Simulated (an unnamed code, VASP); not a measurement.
# Cross-check of PbC2 between VASP and the unnamed code, part 3 of 3

Wanted: the spread between two codes on one cell, functional and k mesh. The cell is invented: As first built, before any earlier steps moved the atoms: it takes the CaC2 structure with some of its atoms replaced by other elements, volume scaled by an estimate. It may not be a known or stable phase. The cell comes out of the VASP series on this material, whose earlier steps may have relaxed, scaled or displaced it; both programs get it as it stands.

VASP 6.6.1 and the unnamed code.

So far. Step 3 (VASP: band structure, LDA): The PAW data sets were made with PBE, though LDA sets exist; this is a small mismatch. At this level the cell is under a tension of 4.9 GPa, so at these settings it is away from equilibrium. Step 6 (VASP: band structure, PBEsol): At this level the cell is under a tension of 2.6 GPa, so at these settings it is away from equilibrium.

**11. VASP: band structure, r2SCAN, spin-orbit coupling (continued)**

Level of this step: r2SCAN, spin-orbit coupling; plane waves and PAW (Pb_d, C); invented cell (VASP).

Numbers of over 12 decimals in the logs are rounded to 6 here.

Parts of OUTCAR (step 11):

```text
  Total       -0.3320236     -0.3320236     -0.9717253      0.0000000     -0.0000000      0.0000000
  in kB       -9.2416935     -9.2416935    -27.0474412      0.0000000     -0.0000000      0.0000000
  external PRESSURE =     -15.1769428 kB  Pullay stress =       0.0000000 kB

 POSITION                                       TOTAL-FORCE (eV/Angst)
 -----------------------------------------------------------------------------------
      0.00000      0.00000      0.00000         0.000000      0.000000      0.000000
      0.00000      0.00000      4.01254        -0.000000     -0.000000     -0.501720
      0.00000      0.00000      2.74208         0.000000      0.000000      0.501720
 -----------------------------------------------------------------------------------
    total drift:                               -0.000000      0.000000     -0.000000

  FREE ENERGIE OF THE ION-ELECTRON SYSTEM (eV)
  ---------------------------------------------------
  free  energy   TOTEN  =       -72.9450620989 eV

  energy  without entropy=      -72.9450620989  energy(sigma->0) =      -72.94506210

 magnetization (x)
# of ion       s       p       d       tot
------------------------------------------
    1       -0.000  -0.000  -0.000  -0.000
    2        0.000  -0.000   0.000  -0.000
    3        0.000  -0.000   0.000  -0.000
--------------------------------------------------
tot          0.000  -0.000  -0.000  -0.000

 magnetization (y)
# of ion       s       p       d       tot
------------------------------------------
    1        0.000   0.000   0.000   0.000
    2       -0.000   0.000   0.000   0.000
    3        0.000   0.000   0.000   0.000
--------------------------------------------------
tot         -0.000   0.000   0.000   0.000

 magnetization (z)
# of ion       s       p       d       tot
------------------------------------------
    1       -0.000   0.000   0.000  -0.000
    2        0.000   0.000   0.000   0.000
    3        0.000   0.000   0.000   0.000
--------------------------------------------------
tot         -0.000   0.000   0.000  -0.000

[... 1 part as in an earlier step ...]

[... 2 further parts left out ...]
[key lines of the parts left out:]
E-fermi :   3.6549
```

VASP adds spin-orbit coupling inside the spheres on scalar-relativistic partial waves, which describe the 6p1/2 states imperfectly, so such gaps can be off by a tenth of an eV or more.

**12. Differences**

What differs besides the data sets and the points named for the pairs above, as far as they apply: spin-orbit coupling enters by fully relativistic files in the unnamed code and inside the spheres in VASP; VASP keeps PBE cores, the unnamed code makes them for the functional; the cutoff is 500 eV in the unnamed code and 520 eV in VASP. Total energies have different zeros and are not compared.

Both answers:

```
                     quantity  unnamed  VASP  difference
               pressure (GPa)   -1.74  -1.52       -0.22
gap over the path points (eV)   1.638  1.759      -0.121
```

Forces (eV/Å; atoms numbered as in POSCAR):

```
atom       unnamed x, y, z          VASP x, y, z
 Pb1   0.000, 0.000, 0.000   0.000, 0.000, 0.000
  C2  0.000, 0.000, -0.642  0.000, 0.000, -0.502
  C3   0.000, 0.000, 0.642   0.000, 0.000, 0.502
```

Levels at points of the path, from each program's valence-band top (eV; 8 filled, then empty):

```
k (reciprocal lattice)                                                                        unnamed                                                                           VASP
     0.000 0.000 0.000  -4.17 -4.17 -2.57 -2.57 -2.43 -2.43 -0.19 -0.19 3.26 3.26 4.14 4.14 4.17 4.17  -4.13 -4.13 -2.53 -2.53 -2.41 -2.41 -0.19 -0.19 3.46 3.46 4.16 4.16 4.20 4.20
     0.000 0.000 0.200  -4.50 -4.50 -2.85 -2.85 -1.90 -1.90 -0.26 -0.26 2.46 2.46 3.38 3.38 3.77 3.77  -4.46 -4.46 -2.82 -2.82 -1.88 -1.88 -0.26 -0.26 2.63 2.63 3.40 3.40 3.78 3.78
     0.000 0.000 0.400  -5.04 -5.04 -3.96 -3.96 -3.39 -3.39 -0.62 -0.62 2.54 2.54 3.62 3.62 5.00 5.00  -5.01 -5.01 -3.93 -3.93 -3.37 -3.37 -0.61 -0.61 2.55 2.55 3.79 3.79 5.02 5.02
    -0.025 0.025 0.500  -5.16 -5.16 -4.70 -4.70 -3.47 -3.47 -0.57 -0.57 2.42 2.42 3.95 3.95 5.62 5.62  -5.12 -5.12 -4.67 -4.67 -3.44 -3.44 -0.56 -0.56 2.44 2.44 4.14 4.14 5.63 5.63
    -0.100 0.100 0.500  -5.31 -5.31 -4.59 -4.59 -3.00 -3.00 -0.55 -0.55 2.52 2.52 3.80 3.80 5.35 5.35  -5.27 -5.27 -4.57 -4.57 -2.97 -2.97 -0.54 -0.54 2.56 2.56 3.96 3.96 5.37 5.37
    -0.174 0.174 0.500  -5.59 -5.59 -4.37 -4.37 -2.25 -2.25 -0.57 -0.57 2.69 2.69 3.44 3.44 5.12 5.12  -5.55 -5.55 -4.34 -4.34 -2.23 -2.23 -0.56 -0.56 2.77 2.77 3.53 3.53 5.15 5.15
    -0.229 0.229 0.458  -5.81 -5.81 -4.03 -4.03 -1.77 -1.77 -0.75 -0.75 2.72 2.72 3.47 3.47 5.02 5.02  -5.78 -5.78 -4.01 -4.01 -1.75 -1.75 -0.73 -0.73 2.85 2.85 3.51 3.51 5.05 5.05
    -0.291 0.291 0.396  -5.99 -5.99 -3.27 -3.27 -1.65 -1.65 -1.09 -1.09 2.83 2.83 3.77 3.77 4.89 4.89  -5.95 -5.95 -3.24 -3.24 -1.64 -1.64 -1.07 -1.07 2.97 2.97 3.79 3.79 4.92 4.92
    -0.343 0.343 0.343  -6.04 -6.04 -2.73 -2.73 -2.04 -2.04 -1.11 -1.11 2.92 2.92 3.90 3.90 4.84 4.84  -6.00 -6.00 -2.70 -2.70 -2.02 -2.02 -1.09 -1.09 3.07 3.07 3.92 3.92 4.87 4.87
    -0.206 0.206 0.206  -4.98 -4.98 -2.14 -2.14 -1.85 -1.85 -0.26 -0.26 1.87 1.87 2.90 2.90 4.08 4.08  -4.94 -4.94 -2.12 -2.12 -1.83 -1.83 -0.26 -0.26 2.01 2.01 2.91 2.91 4.12 4.12
```

The forces differ by 66 meV/Å r.m.s., which is 27.9 % of the r.m.s. force of 0.24 eV/Å (both taken over all components). Among the levels compared (up to four filled and three empty ones at each point), filled levels agree within 47 meV and empty ones within 207 meV.

**13. Looking for the cause**

The difference is large enough to ask for its cause, so further runs change the set-up of one program at a time, as the table lists.

```csv
run,r.m.s. force difference (% of the r.m.s. force)
as above,28
"cores kept as stored, as VASP does",33
The unnamed code's larger PAW set (cutoff 800 eV),30
norm-conserving potentials (cutoff 1200 eV),59
```

Wall times of the further runs, in the table's order: the unnamed code 26 s, the unnamed code 58 s and the unnamed code 73 s, on 2 threads of Arm Neoverse V2, shared host.

**14. What came out**

```
r.m.s. force difference (band structure, LDA)                                        : 74 meV/Å
r.m.s. force difference (band structure, PBEsol)                                     : 80 meV/Å
r.m.s. force difference (band structure, r2SCAN, spin-orbit coupling)                : 28 % of the r.m.s. force
difference in gap over the path points (band structure, r2SCAN, spin-orbit coupling) : -0.12 eV
```

The r.m.s. force difference is 28 % of the r.m.s. force (band structure, r2SCAN, spin-orbit coupling), beyond the 3 % picked in this series as the mark of a large difference. For band structure, LDA: with norm-conserving potentials (cutoff 1116 eV) the r.m.s. force difference shrinks in size, from 74 to 9.8 meV/Å. For band structure, PBEsol: with norm-conserving potentials (cutoff 1116 eV) the r.m.s. force difference shrinks in size, from 80 to 2.1 meV/Å. For band structure, r2SCAN, spin-orbit coupling: no further run halves the r.m.s. force difference (one raises it to 59 % of the r.m.s. force); only the unnamed code's side was varied. 8 further runs on this material are not shown. How closely two codes agree says nothing of how well the functional describes the real material.

[Lines on the potential files, build, host, timing and source positions are cut from VASP's logs without a mark.]

[Logs are printed without paths, hosts, clocks, repeated set-up lines and the standing remarks that a program may print on its own settings, such as how far it seeks lower states.]

[Hosts, paths, dates, database ids (printed as entryN), source tags and the programs' standing remarks are cut or masked in the printed files.]
